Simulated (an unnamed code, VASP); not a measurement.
# Cross-check of ZnSe (Stilleite) between VASP and the unnamed code

One calculation is typed for both programs; each brings its own data sets. How far apart do they land? The cell is taken from a series of runs on this material, whose earlier steps may have relaxed, scaled, displaced or heated it; both programs get it as it stands.

Program: the unnamed code. Level of theory: plane waves, with VASP 6.6.1 beside it; LDA. Results are calculated unless marked as measured.

## (1) Set-up

Symmetry: R3m, No. 160, trigonal system. Conventional cell: a = 3.819 Å, b = 3.819 Å, c = 9.843 Å, α = 90.00°, β = 90.00°, γ = 120.00°. Nearest to Zn lie 4 Se at 2.38 to 2.40 Å. Nearest to Se lie 4 Zn at 2.38 to 2.40 Å. Farther neighbours and most contacts between anions are not listed.

## (2) VASP: zone-centre phonons, LDA

Second derivatives magnify differences that forces hide, and they need a tight electronic threshold.

Lines of VASP's logs that name or quote its potential files are left out.

INCAR reads:

```
SYSTEM = ZnSe
PREC = Accurate
ENCUT = 500
EDIFF = 1E-08
NELM = 120
ISMEAR = 0
SIGMA = 0.01
LREAL = .FALSE.
ALGO = Normal
GGA = PW92
NBANDS = 15
LORBIT = 11
LWAVE = .FALSE.
LCHARG = .FALSE.
ISIF = 2
IBRION = 8
LEPSILON = .TRUE.
LASPH = .TRUE.
GGA_COMPAT = .FALSE.
EFERMI = MIDGAP
KPAR = 2
```

POSCAR reads:

```
ZnSe
1.0
    0.0942693664      2.7944345291      2.7944345291
    2.7944345291      0.0942693664      2.7944345291
    2.7944345291      2.7944345291      0.0942693664
Zn Se
1 1
Direct
    0.9967636885      0.9967636885      0.9967636885
    0.7532363115      0.7532363115      0.7532363115
```

KPOINTS reads:

```
Automatic mesh
0
Gamma
12 12 12
0 0 0
```

The projector-augmented-wave data sets are Zn and Se (LDA family, release 64).

Command:

```sh
$ mpirun -np 2 vasp_std
```

Numbers of over 12 decimals in the logs are rounded to 6 here.

The log of the run:

```text
[banner, memory and clock lines left out]
running    2 mpi-ranks, on    1 nodes
 distrk:  each k-point on    1 cores,    2 groups
 distr:  one band on    1 cores,    1 groups

 POSCAR found type information on POSCAR ZnSe
 POSCAR found :  2 types and       2 ions
|                                                                             |
|               ----> ADVICE to this user running VASP <----                  |
|                                                                             |
|     You enforced a specific xc type in the INCAR file but a different       |
|     [... a line on the potential file left out ...]
|     I HOPE YOU KNOW WHAT YOU ARE DOING!                                     |
|                                                                             |

 LDA part: xc-table for (Slater(with rela. corr.)+PW92), standard interpolation
 POSCAR, INCAR and KPOINTS ok, starting setup
 FFT: planning ... GRIDC
 FFT: planning ... GRID_SOFT
 FFT: planning ... GRID
 WAVECAR not read
 entering main loop
       N       E                     dE             d eps       ncg     rms          rms(c)
DAV:   1     0.858693684876E+02    0.85869E+02   -0.87889E+03  5678   0.137E+03
DAV:   2    -0.223250480365E+01   -0.88102E+02   -0.83268E+02  6307   0.262E+02
DAV:   3    -0.760706856545E+01   -0.53746E+01   -0.53522E+01  6979   0.644E+01
DAV:   4    -0.765165266051E+01   -0.44584E-01   -0.44579E-01  6685   0.620E+00
DAV:   5    -0.765186983698E+01   -0.21718E-03   -0.21718E-03  7315   0.404E-01    0.572E+00
DAV:   6    -0.736245473616E+01    0.28942E+00   -0.60150E-01  7903   0.281E+01    0.427E+00
DAV:   7    -0.733378797079E+01    0.28667E-01   -0.18177E-01  6783   0.433E+00    0.174E+00
DAV:   8    -0.732927018211E+01    0.45178E-02   -0.40162E-03  8518   0.943E-01    0.443E-01
DAV:   9    -0.732867455923E+01    0.59562E-03   -0.10443E-03  6622   0.278E-01    0.578E-02
DAV:  10    -0.732869099207E+01   -0.16433E-04   -0.14519E-04  7622   0.137E-01    0.203E-02
DAV:  11    -0.732868232252E+01    0.86696E-05   -0.19213E-05  8687   0.730E-02    0.476E-03
DAV:  12    -0.732868232080E+01    0.17226E-08   -0.34196E-06  6804   0.156E-02    0.156E-03
DAV:  13    -0.732868233428E+01   -0.13483E-07   -0.21357E-07  6923   0.497E-03    0.551E-04
DAV:  14    -0.732868233480E+01   -0.52114E-09   -0.65220E-09  4494   0.910E-04
   1 F= -.73286823E+01 E0= -.73286823E+01  d E =0.000000E+00
 Linear response reoptimize wavefunctions to high precision
DAV:   1    -0.732868233499E+01   -0.18781E-09   -0.14198E-09  5418   0.828E-04
DAV:   2    -0.732868233504E+01   -0.51386E-10   -0.47704E-10  3290   0.175E-04
 Linear response G [H, r] |phi>, progress :
  Direction:   1
       N       E                     dE             d eps       ncg     rms
RMM:   1    -0.509587534546E+02   -0.50959E+02    0.19811E+02  9336   0.722E+01
RMM:   2    -0.526048683418E+02   -0.16461E+01   -0.94256E+00  9638   0.242E+01
RMM:   3    -0.528022289789E+02   -0.19736E+00   -0.70090E-01 10182   0.509E+00
RMM:   4    -0.527982945244E+02    0.39345E-02   -0.14464E-01 10646   0.986E-01
RMM:   5    -0.527898444295E+02    0.84501E-02   -0.37549E-02 10830   0.250E-01
RMM:   6    -0.527881449443E+02    0.16995E-02   -0.18496E-02 11020   0.679E-02
RMM:   7    -0.527868002601E+02    0.13447E-02   -0.48398E-03 10886   0.215E-02
RMM:   8    -0.527865650153E+02    0.23524E-03   -0.25049E-03  9713   0.734E-03
RMM:   9    -0.527864054860E+02    0.15953E-03   -0.10008E-03  8553   0.283E-03
RMM:  10    -0.527863577671E+02    0.47719E-04   -0.57608E-04  7951   0.135E-03
RMM:  11    -0.527863325089E+02    0.25258E-04   -0.32670E-04  6945   0.842E-04
RMM:  12    -0.527863288029E+02    0.37060E-05   -0.29568E-04  6173   0.650E-04
RMM:  13    -0.527863163710E+02    0.12432E-04   -0.17644E-04  5538   0.606E-04
RMM:  14    -0.527863102518E+02    0.61192E-05   -0.10338E-04  5070   0.568E-04
RMM:  15    -0.527863203370E+02   -0.10085E-04   -0.21878E-04  4586   0.584E-04
RMM:  16    -0.527863171026E+02    0.32344E-05   -0.27647E-04  4251   0.553E-04
 Linear response G [H, r] |phi>, progress :
  Direction:   2
       N       E                     dE             d eps       ncg     rms
RMM:   1    -0.543637456631E+02   -0.54364E+02    0.13963E+02  9370   0.692E+01
RMM:   2    -0.569822140301E+02   -0.26185E+01   -0.94350E+00  9517   0.233E+01
RMM:   3    -0.571008223331E+02   -0.11861E+00   -0.67340E-01 10231   0.493E+00
RMM:   4    -0.570947654725E+02    0.60569E-02   -0.15472E-01 10660   0.100E+00
RMM:   5    -0.570857954794E+02    0.89700E-02   -0.40538E-02 10781   0.264E-01
RMM:   6    -0.570839187891E+02    0.18767E-02   -0.18989E-02 10934   0.747E-02
RMM:   7    -0.570825260041E+02    0.13928E-02   -0.47832E-03 10852   0.242E-02
RMM:   8    -0.570822744429E+02    0.25156E-03   -0.21534E-03  9688   0.863E-03
[...]
Linear response to external field (no local field effect), progress :
  Direction:   1
       N       E                     dE             d eps       ncg     rms          rms(c)
RMM:   1    -0.770113949544E+00   -0.77011E+00   -0.29906E+00  7494   0.376E+00
RMM:   2    -0.823193273871E+00   -0.53079E-01   -0.12717E-02 10020   0.715E-01
RMM:   3    -0.823544355114E+00   -0.35108E-03   -0.52437E-04 10012   0.113E-01
RMM:   4    -0.823550031690E+00   -0.56766E-05   -0.55734E-05 10320   0.238E-02
[...]
RMM:   4    -0.773933885998E+00   -0.12099E-01   -0.25587E-02 25239   0.867E-01    0.139E-01
RMM:   5    -0.780548792916E+00   -0.66149E-02   -0.11317E-03 23857   0.194E-01    0.301E-02
RMM:   6    -0.781630081971E+00   -0.10813E-02   -0.67379E-05 23452   0.579E-02    0.175E-02
RMM:   7    -0.781950882506E+00   -0.32080E-03   -0.66139E-06 25659   0.158E-02    0.414E-03
RMM:   8    -0.782002922054E+00   -0.52040E-04   -0.90748E-07 26004   0.358E-03    0.876E-04
RMM:   9    -0.782004208832E+00   -0.12868E-05   -0.94158E-07 24235   0.108E-03    0.282E-04
RMM:  10    -0.782005177796E+00   -0.96896E-06   -0.13542E-07 26111   0.364E-04    0.147E-04
RMM:  11    -0.782005769484E+00   -0.59169E-06   -0.43594E-08 19179   0.126E-04    0.454E-05
RMM:  12    -0.782005674471E+00    0.95014E-07    0.56439E-08 12476   0.676E-05    0.879E-06
 change of polarisation eV/A/(eV/A) component  1 :     1.481     0.288    -0.246
 dielectric tensor                  component  1 :     7.470     1.259    -1.075
 Linear response to external field, progress :
  Direction:   2
       N       E                     dE             d eps       ncg     rms          rms(c)
RMM:   1    -0.739969379821E+00   -0.73997E+00   -0.29099E+00 18751   0.368E+00
RMM:   2    -0.799618971320E+00   -0.59650E-01   -0.13840E-02 25244   0.713E-01    0.135E+00
RMM:   3    -0.761850924757E+00    0.37768E-01   -0.23069E-02 24335   0.849E-01    0.726E-01
RMM:   4    -0.773938625945E+00   -0.12088E-01   -0.25628E-02 25241   0.868E-01    0.139E-01
RMM:   5    -0.780540010024E+00   -0.66014E-02   -0.10625E-03 23852   0.194E-01    0.300E-02
RMM:   6    -0.781623014434E+00   -0.10830E-02   -0.12322E-05 23453   0.580E-02    0.175E-02
RMM:   7    -0.781948756328E+00   -0.32574E-03   -0.56189E-06 25654   0.159E-02    0.414E-03
RMM:   8    -0.782000863706E+00   -0.52107E-04    0.39973E-07 26010   0.358E-03    0.879E-04
RMM:   9    -0.782002192571E+00   -0.13289E-05   -0.16708E-07 24265   0.108E-03    0.282E-04
RMM:  10    -0.782003215525E+00   -0.10230E-05   -0.21907E-08 26065   0.364E-04    0.147E-04
RMM:  11    -0.782003814999E+00   -0.59947E-06   -0.15990E-08 19195   0.126E-04    0.450E-05
RMM:  12    -0.782003730387E+00    0.84612E-07   -0.47753E-09 12475   0.674E-05    0.871E-06
 change of polarisation eV/A/(eV/A) component  2 :     0.185     1.481    -0.143
 dielectric tensor                  component  2 :     0.808     7.470    -0.624
 Linear response to external field, progress :
  Direction:   3
       N       E                     dE             d eps       ncg     rms          rms(c)
RMM:   1    -0.740382265062E+00   -0.74038E+00   -0.29140E+00 18744   0.367E+00
RMM:   2    -0.799583866804E+00   -0.59202E-01   -0.13631E-02 25247   0.712E-01    0.135E+00
RMM:   3    -0.761835801533E+00    0.37748E-01   -0.22938E-02 24325   0.849E-01    0.726E-01
RMM:   4    -0.773929892583E+00   -0.12094E-01   -0.25538E-02 25228   0.867E-01    0.139E-01
RMM:   5    -0.780542615815E+00   -0.66127E-02   -0.10752E-03 23863   0.194E-01    0.301E-02
RMM:   6    -0.781628808782E+00   -0.10862E-02   -0.59856E-05 23458   0.579E-02    0.175E-02
RMM:   7    -0.781949718122E+00   -0.32091E-03   -0.33929E-06 25660   0.158E-02    0.414E-03
RMM:   8    -0.782002149679E+00   -0.52432E-04   -0.52272E-07 26020   0.357E-03    0.876E-04
RMM:   9    -0.782003439777E+00   -0.12901E-05   -0.92999E-07 24237   0.108E-03    0.282E-04
RMM:  10    -0.782004426865E+00   -0.98709E-06    0.72633E-07 26080   0.362E-04    0.147E-04
RMM:  11    -0.782005022096E+00   -0.59523E-06   -0.64730E-08 19183   0.125E-04    0.451E-05
RMM:  12    -0.782004931826E+00    0.90270E-07    0.17947E-07 12462   0.672E-05    0.879E-06
 change of polarisation eV/A/(eV/A) component  3 :     0.287    -0.245     1.481
 dielectric tensor                  component  3 :     1.255    -1.071     7.470
 Linear response DOF=           2
 Linear response progress:
  Degree of freedom:   1/  2
       N       E                     dE             d eps       ncg     rms          rms(c)
RMM:   1    -0.212894934665E+00   -0.21289E+00   -0.35333E-03 19923   0.211E+00
RMM:   2    -0.210903667484E+00    0.19913E-02   -0.26972E-03 22862   0.411E-01    0.959E-02
RMM:   3    -0.210688603883E+00    0.21506E-03   -0.37810E-05 26085   0.509E-02    0.575E-02
RMM:   4    -0.210435799833E+00    0.25280E-03   -0.17651E-05 26916   0.302E-02    0.293E-03
RMM:   5    -0.210452698077E+00   -0.16898E-04   -0.32922E-07 27711   0.544E-03    0.103E-03
RMM:   6    -0.210454383947E+00   -0.16859E-05   -0.19863E-07 27956   0.126E-03    0.300E-04
RMM:   7    -0.210453779398E+00    0.60455E-06   -0.29608E-08 27190   0.284E-04    0.902E-05
RMM:   8    -0.210453525065E+00    0.25433E-06   -0.42371E-08 26554   0.118E-04    0.113E-05
RMM:   9    -0.210453516782E+00    0.82830E-08   -0.80982E-09 28001   0.471E-05    0.531E-06
 first order change of Fermi-energy  -0.28475E+00
 force on displaced ion       1 direction 1 :  -7.210   0.056   0.056
 Born effective charge ion    1 direction 1 :   1.912   0.054   0.054
 Linear response progress:
  Degree of freedom:   2/  2
       N       E                     dE             d eps       ncg     rms          rms(c)
RMM:   1    -0.823660162985E-01   -0.82366E-01    0.10632E-01 34391   0.182E+00
RMM:   2    -0.817305349313E-01    0.63548E-03   -0.32687E-03 22679   0.531E-01    0.128E-01
RMM:   3    -0.819338004927E-01   -0.20327E-03   -0.19265E-04 25189   0.111E-01    0.703E-02
RMM:   4    -0.822474640417E-01   -0.31366E-03   -0.39951E-05 25401   0.469E-02    0.881E-03
RMM:   5    -0.822563797188E-01   -0.89157E-05   -0.89729E-07 25694   0.968E-03    0.417E-03
RMM:   6    -0.822468204155E-01    0.95593E-05    0.21499E-10 25588   0.252E-03    0.184E-03
RMM:   7    -0.822421814104E-01    0.46390E-05   -0.42690E-08 25742   0.948E-04    0.329E-04
RMM:   8    -0.822442400408E-01   -0.20586E-05    0.83711E-09 26421   0.307E-04    0.433E-05
RMM:   9    -0.822443356117E-01   -0.95571E-07    0.15257E-09 26474   0.977E-05    0.144E-05
RMM:  10    -0.822442579729E-01    0.77639E-07    0.35650E-09 25943   0.282E-05    0.687E-06
RMM:  11    -0.822442739247E-01   -0.15952E-07    0.20060E-09 24399   0.153E-05    0.224E-06
RMM:  12    -0.822442812818E-01   -0.73571E-08    0.23424E-09 20627   0.911E-06    0.366E-07
 first order change of Fermi-energy   0.28519E+00
 force on displaced ion       2 direction 1 :  -7.200   0.041   0.041
 Born effective charge ion    2 direction 1 :  -1.917  -0.053  -0.053
 Born effective charges drift removed
 Linear response finished
```

Parts of OUTCAR (step 2):

```text
ion  position               nearest neighbor table
   1  0.997  0.997  0.997-   2 2.38   2 2.38   2 2.38   2 2.40
   2  0.753  0.753  0.753-   1 2.38   1 2.38   1 2.38   1 2.40

  LATTYP: Found a trigonal (rhomboedric) cell.
 ALAT       =     3.9530514022
 COS(alpha) =     0.5334311542

 Subroutine GETGRP returns: Found  6 space group operations
 (whereof  6 operations were pure point group operations)

The static configuration has the point symmetry C_3v.

 Found    189 irreducible k-points:

   k-points           NKPTS =    189   k-points in BZ     NKDIM =    189   number of bands    NBANDS=     15

   dimension x,y,z NGX =    30 NGY =   30 NGZ =   30
   dimension x,y,z NGXF=    60 NGYF=   60 NGZF=   60

   ENCUT  =  500.0 eV  36.75 Ry    6.06 a.u.   7.21  7.21  7.21*2*pi/ulx,y,z

   NELECT =      18.0000    total number of electrons

 k-points in reciprocal lattice and weights: Automatic mesh
   0.00000000  0.00000000  0.00000000       0.001
   0.08333333  0.00000000  0.00000000       0.003
   0.16666667  0.00000000  0.00000000       0.003
   0.25000000  0.00000000  0.00000000       0.003
   0.33333333 -0.00000000 -0.00000000       0.003
   0.41666667  0.00000000  0.00000000       0.003
   0.50000000  0.00000000  0.00000000       0.002
   0.08333333  0.08333333  0.00000000       0.003
   0.16666667  0.08333333  0.00000000       0.007
[...]
-0.41666667  0.50000000  0.41666667       0.003
   0.50000000  0.50000000  0.50000000       0.001

 average (electrostatic) potential at core
       1 -37.6041       2 -61.5074

  Total        0.9015602      0.9015602      0.9015602     -0.4009565     -0.4009565     -0.4009565
  in kB       34.8607244     34.8607244     34.8607244    -15.5038273    -15.5038273    -15.5038273
  external PRESSURE =      34.8607244 kB  Pullay stress =       0.0000000 kB

  energy-cutoff  :      500.00
  volume of cell :       41.44
      direct lattice vectors                 reciprocal lattice vectors
     0.094269366  2.794434529  2.794434529    -0.188245439  0.182102276  0.182102276
     2.794434529  0.094269366  2.794434529     0.182102276 -0.188245439  0.182102276
     2.794434529  2.794434529  0.094269366     0.182102276  0.182102276 -0.188245439

 POSITION                                       TOTAL-FORCE (eV/Angst)
 -----------------------------------------------------------------------------------
      5.66475      5.66475      5.66475        -0.002127     -0.002127     -0.002127
      4.28075      4.28075      4.28075         0.002127      0.002127      0.002127
 -----------------------------------------------------------------------------------
    total drift:                                0.000064      0.000064      0.000064

 MACROSCOPIC STATIC DIELECTRIC TENSOR (including local field effects in DFT)
 ------------------------------------------------------
           7.469512     0.092156     0.092156
           0.092156     7.469512     0.092156
           0.092156     0.092156     7.469512
 ------------------------------------------------------

 PIEZOELECTRIC TENSOR (including local field effects)  for field in x, y, z        (C/m^2)
          XX          YY          ZZ          XY          YZ          ZX
  --------------------------------------------------------------------------------
  x    -0.06817     0.04106     0.04106    -0.00523     0.67264    -0.00523
  y     0.04106    -0.06817     0.04106    -0.00523    -0.00523     0.67264
  z     0.04106     0.04106    -0.06817     0.67264    -0.00523    -0.00523

 BORN EFFECTIVE CHARGES (including local field effects) (in |e|, cummulative output)
 ---------------------------------------------------------------------------------
 ion    1
    1     1.91455     0.05365     0.05365
    2     0.05365     1.91455     0.05365
    3     0.05365     0.05365     1.91455
 ion    2
    1    -1.91455    -0.05365    -0.05365
    2    -0.05365    -1.91455    -0.05365
    3    -0.05365    -0.05365    -1.91455

 Eigenvectors and eigenvalues of the dynamical matrix
 ----------------------------------------------------

   1 f  =    7.040715 THz    44.238119 2PiTHz  234.852985 cm-1    29.118046 meV
             X         Y         Z           dx          dy          dz
      5.664746  5.664746  5.664746    -0.578451    0.137672    0.440780
      4.280746  4.280746  4.280746     0.525510   -0.125072   -0.400438

   2 f  =    7.040715 THz    44.238119 2PiTHz  234.852985 cm-1    29.118046 meV
             X         Y         Z           dx          dy          dz
      5.664746  5.664746  5.664746     0.174999   -0.588453    0.413454
      4.280746  4.280746  4.280746    -0.158983    0.534596   -0.375613

   3 f  =    6.968591 THz    43.784951 2PiTHz  232.447188 cm-1    28.819765 meV
             X         Y         Z           dx          dy          dz
      5.664746  5.664746  5.664746     0.426756    0.426756    0.426756
      4.280746  4.280746  4.280746    -0.388861   -0.388861   -0.388861

   4 f/i=    0.004496 THz     0.028251 2PiTHz    0.149977 cm-1     0.018595 meV
             X         Y         Z           dx          dy          dz
      5.664746  5.664746  5.664746     0.388861    0.388861    0.388861
      4.280746  4.280746  4.280746     0.426756    0.426756    0.426756

   5 f/i=    0.005956 THz     0.037425 2PiTHz    0.198682 cm-1     0.024633 meV
             X         Y         Z           dx          dy          dz
      5.664746  5.664746  5.664746     0.221650    0.324182   -0.545831
      4.280746  4.280746  4.280746     0.243979    0.356841   -0.600820

   6 f/i=    0.005956 THz     0.037425 2PiTHz    0.198682 cm-1     0.024633 meV
             X         Y         Z           dx          dy          dz
      5.664746  5.664746  5.664746    -0.502302    0.443105    0.059197
      4.280746  4.280746  4.280746    -0.552906    0.487745    0.065161

 MACROSCOPIC STATIC DIELECTRIC TENSOR IONIC CONTRIBUTION
 ------------------------------------------------------
           2.227108     0.142254     0.142254
           0.142254     2.227108     0.142254
           0.142254     0.142254     2.227108
 ------------------------------------------------------

 ELASTIC MODULI CONTR FROM IONIC RELAXATION (kBar)
 Direction    XX          YY          ZZ          XY          YZ          ZX
 --------------------------------------------------------------------------------
 XX          -6.9273     -6.3135     -6.3135     19.2548     34.2330     19.7928
 YY          -6.3135     -6.9273     -6.3135     19.7928     19.2548     34.2330
 ZZ          -6.3135     -6.3135     -6.9273     34.2330     19.7928     19.2548
 XY          19.2548     19.7928     34.2330   -326.7768     26.0769     26.0769
 YZ          34.2330     19.2548     19.7928     26.0769   -326.7768     26.0769
 ZX          19.7928     34.2330     19.2548     26.0769     26.0769   -326.7768
 --------------------------------------------------------------------------------

 PIEZOELECTRIC TENSOR IONIC CONTR  for field in x, y, z        (C/m^2)
          XX          YY          ZZ          XY          YZ          ZX
  --------------------------------------------------------------------------------
  x     0.09195     0.05829     0.05829     0.02314    -0.79827    -0.00636
  y     0.05829     0.09195     0.05829    -0.00636     0.02314    -0.79827
  z     0.05829     0.05829     0.09195    -0.79827    -0.00636     0.02314
```

The dielectric response converges more slowly with the mesh than energies do, so tensor and charges may still move on a finer one.

[end of part 1 of 2]

[Lines on the potential files, build, host, timing and source positions are cut from VASP's logs without a mark.]

[Logs are printed without paths, hosts, clocks, repeated set-up lines and the standing remarks that a program may print on its own settings, such as how far it seeks lower states.]

[Hosts, paths, dates, database ids (printed as entryN), source tags and the programs' standing remarks are cut or masked in the printed files.]

[VASP runs that did not converge can be left out without a line of their own.]
